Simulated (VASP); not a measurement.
# The defect B_Mg in a supercell of MgB2C2 (Pnnm), part 3 of 3

Wanted: what the defect B_Mg costs in MgB2C2 (Pnnm) and how the lattice relaxes round it. The start is a computed cell from the Materials Project.

VASP 6.6.1, plane waves and PAW; the level of theory is named at each step.

So far. Step 8 (Going on with the relaxation, spin collinear, charge 0): B left its start by 1.05 Å, and its nearest neighbours now lie at 1.68, 1.70 and 1.70 Å.

## 10. The defect cell, charge 1

This step: PBEsol; plane waves and PAW (Mg, B, C) (VASP 6.6.1).

This cell carries charge +1, set by NELECT and balanced by a uniform background.

File INCAR:

```
SYSTEM = Mg11B25C24
PREC = Normal
ENCUT = 400
EDIFF = 1E-05
NELM = 120
ISMEAR = 0
SIGMA = 0.05
LREAL = Auto
ALGO = Fast
GGA = PS
NELECT = 192
LORBIT = 11
LWAVE = True
LCHARG = .FALSE.
KPAR = 4
IBRION = 2
NSW = 50
ISIF = 2
EDIFFG = -0.03
POTIM = 0.4
MAXMIX = 40
ISYM = 0
```

File POSCAR:

```
Mg11B25C24
1.0
    4.6186696203      7.1768882529      0.0000000000
   -4.6186696203      7.1768882529      0.0000000000
    0.0000000000      0.0000000000      8.3003684025
Mg B C
11 25 24
Direct
    0.0000000000      0.5000000000      0.1666666700
    0.5000000000      0.0000000000      0.1666666700
    0.0000000000      0.0000000000      0.0000000000
    0.5010146500      0.4991041500      0.0019759800
    0.0000000000      0.5000000000      0.5000000000
    0.5000000000      0.0000000000      0.5000000000
    0.0000000000      0.0000000000      0.3333333300
    0.5033857400      0.5017333900      0.3322579800
    0.0000000000      0.5000000000      0.8333333300
    0.5000000000      0.0000000000      0.8333333300
    0.0000000000      0.0000000000      0.6666666700
    0.3063555100      0.4232274900      0.1666666700
    0.8063555100      0.9232274900      0.1666666700
    0.1936444900      0.0767725100      0.1666666700
    0.6936444900      0.5767725100      0.1666666700
    0.4232274900      0.8063555100      0.0000000000
    0.9232274900      0.3063555100      0.0000000000
    0.0767725100      0.6936444900      0.0000000000
    0.5767725100      0.1936444900      0.0000000000
    0.3052944600      0.4274329900      0.5009160300
    0.8063555100      0.9232274900      0.5000000000
    0.1936444900      0.0767725100      0.5000000000
    0.6908648000      0.5727351100      0.4956803300
    0.4232274900      0.8063555100      0.3333333300
    0.9232274900      0.3063555100      0.3333333300
    0.0767725100      0.6936444900      0.3333333300
    0.5767725100      0.1936444900      0.3333333300
    0.4976290100      0.5009158300      0.6685894800
    0.3056200000      0.4251245700      0.8326952900
    0.8063555100      0.9232274900      0.8333333300
    0.1936444900      0.0767725100      0.8333333300
    0.6982650900      0.5719295900      0.8331385200
    0.4240091900      0.8038145900      0.6658406700
    0.9251985000      0.3055650200      0.6624766200
    0.0782449100      0.6897040200      0.6628496800
    0.5730317900      0.1957527000      0.6725482100
    0.0027484800      0.2176288900      0.1666666700
    0.5027484800      0.7176288900      0.1666666700
    0.4972515200      0.2823711100      0.1666666700
    0.9972515200      0.7823711100      0.1666666700
    0.2176288900      0.5027484800      0.0000000000
    0.7176288900      0.0027484800      0.0000000000
    0.2823711100      0.9972515200      0.0000000000
    0.7823711100      0.4972515200      0.0000000000
    0.0027484800      0.2176288900      0.5000000000
    0.5024681500      0.7151868100      0.5031171300
    0.4982421900      0.2841775500      0.5044052600
    0.9972515200      0.7823711100      0.5000000000
    0.2176288900      0.5027484800      0.3333333300
    0.7176288900      0.0027484800      0.3333333300
    0.2823711100      0.9972515200      0.3333333300
    0.7823711100      0.4972515200      0.3333333300
    0.0027484800      0.2176288900      0.8333333300
    0.5046235300      0.7195141100      0.8324779600
    0.4956914400      0.2848989300      0.8358638900
    0.9972515200      0.7823711100      0.8333333300
    0.2154416200      0.5044091400      0.6664046400
    0.7176288900      0.0027484800      0.6666666700
    0.2823711100      0.9972515200      0.6666666700
    0.7798939800      0.5023945000      0.6714278700
```

File KPOINTS:

```
Automatic mesh
0
Gamma
2 2 2
0 0 0
```

PAW data sets: Mg, B and C (PBE family, release 64).

On the command line:

```console
$ mpirun -np 4 vasp_std
```

Elapsed: 13 min, on 4 MPI ranks of Intel Xeon 6975P-C (Granite Rapids), shared host; peak memory 1.9 GiB.

Relaxation path (22 of 50):

```tsv
step	energy less that of the first step (eV)	largest force (eV/Å)
1	0.0000	2.7609
3	-0.3212	0.7155
6	-0.4721	0.2594
8	-0.5086	0.3545
10	-0.5507	0.6476
13	-0.6390	1.4031
15	-0.6911	1.4248
17	-0.7990	1.6362
20	-1.1210	0.8714
22	-1.3755	0.7821
24	-1.6124	0.9262
27	-1.7233	0.8954
29	-1.8624	0.6529
31	-1.9361	0.7052
34	-2.0419	1.0085
36	-2.0468	1.6642
38	-2.1984	1.2997
41	-2.3218	1.1383
43	-2.3843	0.9981
45	-2.4906	0.8718
48	-2.6541	0.3166
50	-2.6897	0.1788
```

The atoms that moved most (Å):

```tsv
atom	dx	dy	dz	length
B28	0.186	-1.272	-0.045	1.286
Mg6	0.127	-0.101	0.005	0.162
Mg4	-0.017	0.107	-0.109	0.154
B36	0.118	-0.036	-0.070	0.142
C57	0.019	0.131	-0.019	0.134
Mg5	-0.127	-0.031	-0.014	0.131
B35	-0.047	0.105	0.018	0.117
Mg10	0.085	-0.072	0.025	0.114
```

The run used up its steps with a largest force of 0.18 eV/Å at its last finished step, so it is continued.

## 11. Going on with the relaxation, charge 1

This cell carries charge +1, set by NELECT and balanced by a uniform background.

INCAR: that of step 10 with these lines changed.

```diff
@@ -19,3 +19,3 @@
 EDIFFG = -0.03
-POTIM = 0.4
+POTIM = 0.25
 MAXMIX = 40
```

File POSCAR:

```
Mg11B25C24
1.0
    4.6186696203      7.1768882529      0.0000000000
   -4.6186696203      7.1768882529      0.0000000000
    0.0000000000      0.0000000000      8.3003684025
Mg B C
11 25 24
Direct
    0.9981015416      0.4992961304      0.1672907191
    0.4985818946      0.9983512447      0.1683769238
    0.0047680175      0.0043479069      0.0014864662
    0.5065755952      0.5084013855      0.9887973975
    0.9841162105      0.5116219029      0.4982716436
    0.5067537404      0.9792187700      0.5005823022
    0.0057828820      0.0020314286      0.3348872290
    0.5027027718      0.5066988162      0.3407753912
    0.9934837098      0.5036018350      0.8345599818
    0.5041509574      0.9857814687      0.8362920338
    0.0027145548      0.0090844779      0.6683399577
    0.3085846464      0.4270062990      0.1637469889
    0.8054820177      0.9292768382      0.1654331680
    0.1954535200      0.0785277547      0.1694003617
    0.6932890895      0.5768464599      0.1686340976
    0.4256113358      0.8076982269      0.0017686853
    0.9255803564      0.3086872919      0.0020912233
    0.0761732382      0.6983023661      0.9991776140
    0.5795178107      0.1972813828      0.9985638289
    0.2981901220      0.4268504179      0.4904259314
    0.8092414038      0.9243665525      0.4980456004
    0.1966041220      0.0783794919      0.5029784109
    0.6908855765      0.5752484523      0.5048763067
    0.4230148295      0.8052934113      0.3358583646
    0.9239968544      0.3070673130      0.3356182287
    0.0753959921      0.6965581818      0.3306437883
    0.5772151283      0.1956141688      0.3301543782
    0.4291627024      0.3921549174      0.6631738028
    0.3019676248      0.4303650180      0.8382539945
    0.8098934928      0.9252879506      0.8330002100
    0.1972115387      0.0791222378      0.8355418652
    0.6960162709      0.5796975569      0.8326773758
    0.4254850515      0.8002532693      0.6692182367
    0.9258261323      0.3115759871      0.6685599084
    0.0804986603      0.7021285216      0.6650427071
    0.5833572572      0.1804518279      0.6640547334
    0.0050740984      0.2199534360      0.1689241574
    0.5029655444      0.7182793401      0.1682601438
    0.4979627386      0.2870784408      0.1641363090
    0.9944405164      0.7850564425      0.1651208645
    0.2193270908      0.5092743195      0.9993189111
    0.7189628698      0.0093049797      0.9972832002
    0.2835382072      0.9994276251      0.0027484366
    0.7842113970      0.4993430186      0.0015130719
    0.0055003552      0.2196717692      0.5020530573
    0.5036970530      0.7171397808      0.5023720449
    0.4912829504      0.2823957305      0.5020045114
    0.9984869107      0.7837705518      0.4986003621
    0.2167097370      0.5058861197      0.3290266960
    0.7178657763      0.0076845981      0.3334202546
    0.2830698635      0.9976184520      0.3358416266
    0.7799450098      0.4958726340      0.3354742262
    0.0064674773      0.2209550620      0.8357469026
    0.5087213607      0.7217799230      0.8360493113
    0.4960745221      0.2855744168      0.8260066114
    0.9997773536      0.7852210575      0.8319087602
    0.2265988169      0.5114924916      0.6641464924
    0.7228892525      0.9993223037      0.6651907181
    0.2854537009      0.9966269722      0.6690357906
    0.7885097977      0.5031862725      0.6685498833
```

KPOINTS is that of step 10.

On the command line:

```console
$ mpirun -np 4 vasp_std
```

Run time: 4.8 min. Hardware: 4 MPI ranks; peak memory 1.9 GiB.

Relaxation path:

```tsv
step	energy less that of the first step (eV)	largest force (eV/Å)
1	0.0000	0.1767
2	-0.0085	0.1471
3	-0.0115	0.1619
4	-0.0176	0.1127
5	-0.0250	0.2064
6	-0.0310	0.1414
7	-0.0332	0.1724
8	-0.0393	0.1073
9	-0.0434	0.1474
10	-0.0485	0.1070
11	-0.0486	0.1499
12	-0.0520	0.0668
13	-0.0521	0.0845
14	-0.0543	0.0483
15	-0.0545	0.0604
16	-0.0560	0.0511
17	-0.0560	0.0694
18	-0.0573	0.0401
19	-0.0573	0.0563
20	-0.0583	0.0468
21	-0.0583	0.0557
22	-0.0590	0.0273
```

The atoms that moved most (Å):

```tsv
atom	dx	dy	dz	length
B29	0.019	-0.074	0.024	0.080
C55	0.010	-0.066	0.026	0.072
B28	0.014	-0.064	0.029	0.071
C57	0.019	-0.057	0.020	0.063
Mg9	-0.062	-0.002	0.006	0.063
C54	-0.023	-0.049	-0.021	0.058
B32	-0.022	-0.047	-0.019	0.055
C51	-0.016	0.035	-0.020	0.043
```

Numbers from this step:

```
electronic cycles   : 114
electrons           : 192
free energy (TOTEN) : -436.4952 eV
Fermi energy        : 4.968 eV
```

The run ended after 22 ionic steps, 0.059 eV below its first step, once the forces on the free atoms met EDIFFG = -0.03.

B left its start by 1.36 Å, and its nearest neighbours now lie at 1.59, 1.59 and 1.59 Å.

## 12. Formation energies

This step: point defect, PBEsol; plane waves and PAW (VASP 6.6.1).

This step runs nothing: it gathers the runs above.

This step gave:

```yaml
formation_energy_of_the_neutral_defect: 4.047 eV
gap_of_the_host: 1.338 eV
dielectric_constant_in_the_correction: 13.06
```

Formation energies (Mg from its element, B from its element), with the Fermi level at the valence top and at the conduction bottom (gap 1.34 eV):

```tsv
charge	at valence top (eV)	at conduction bottom (eV)	correction included (eV)
0	4.05	4.05	0.00
+1	3.46	4.80	0.13
```

| Fermi level (eV) | lowest formation energy (eV) |
| --- | --- |
| 0.00 | 3.46 |
| 0.12 | 3.58 |
| 0.24 | 3.70 |
| 0.36 | 3.82 |
| 0.49 | 3.94 |
| 0.61 | 4.05 |
| 0.73 | 4.05 |
| 0.85 | 4.05 |
| 0.97 | 4.05 |
| 1.10 | 4.05 |
| 1.22 | 4.05 |
| 1.34 | 4.05 |

Levels and occupations at the first k-point; a full level shows 1, which is two electrons in a run without spin and one in a spin channel. Single-particle levels, in eV, zero at the valence-band top of the host:

```tsv
	conduction bottom	valence top
q = 0	1.34	0.00
q = +1	1.34	0.00
```

```tsv
	spin	occupation	energy (eV)
q = 0	up	1	0.74
```

E_f is E(defect cell) less E(perfect cell), corrected for the atoms exchanged with their references. For charge q, q times the Fermi level (the perfect cell's valence-band top plus E_F) and an image-charge term are added.

References, in eV an atom: Mg -1.721 (crystal P6_3/mmc) and B -7.038 (crystal R-3m). They were run at the supercell's cutoff and functional, without U, and count both elements from their own phases.

By charge state:

```tsv
charge	formation energy, Fermi level at the valence-band top (eV)	of which image charge (eV)	shift of the far core potentials (eV)	moment (μB)	largest move from the displaced start (Å)
0	4.047	0.000	-0.077	1.00	1.03
+1	3.458	0.133	0.009	no spin	1.35
```

The image-charge term is the point-charge Madelung energy over a dielectric constant of 13.06 (electrons and ions), scaled by 1 − (1 − 1/ε)/3. The potential shift aligns the single-particle levels and is not added to the energies; levels within 0.4 eV of an edge, or in cells whose shift exceeds 0.2 eV, are left out, since at this cell size they may be band states; some may be the defect's own.

Levels between neighbouring charges run, above the valence-band top: (+1/0) at 0.59 eV. The gap of the perfect cell on its mesh is 1.34 eV; a level outside it means that one of its two charges is never the lower one for a Fermi level in the gap.

## 13. What came out

| Item | Value |
| --- | --- |
| formation energy at charge 0 | 4.047 eV |
| formation energy at charge +1 | 3.458 eV |
| gap of the host | 1.34 eV |

**Reading.** The defect B_Mg costs 4.05 eV at charge 0 and 3.46 eV at charge +1 with the Fermi level at the valence-band top, with every exchanged atom at the energy of its element. At charge 0: B left its start by 1.05 Å, and its nearest neighbours now lie at 1.68, 1.70 and 1.70 Å. At charge +1: B left its start by 1.36 Å, and its nearest neighbours now lie at 1.59, 1.59 and 1.59 Å. With the Fermi level at the valence-band top the lowest of the charge states run is +1, and at the conduction-band bottom 0. Semilocal functionals make the gap too small, so transition levels near the band edges are uncertain. The supercell of 60 atoms is small, so interactions between images remain.

[Lines on the potential files, build, host, timing and source positions are cut from VASP's logs without a mark.]

[Logs are printed without paths, hosts, clocks, repeated set-up lines and the standing remarks that a program may print on its own settings, such as how far it seeks lower states.]

[Hosts, paths, dates, database ids (printed as entryN), source tags and the programs' standing remarks are cut or masked in the printed files.]

[Runs that stopped without an error message from VASP are left out.]

[In band tables of VASP the shares of atoms and orbitals are scaled to a sum of 1 inside the atoms' spheres.]
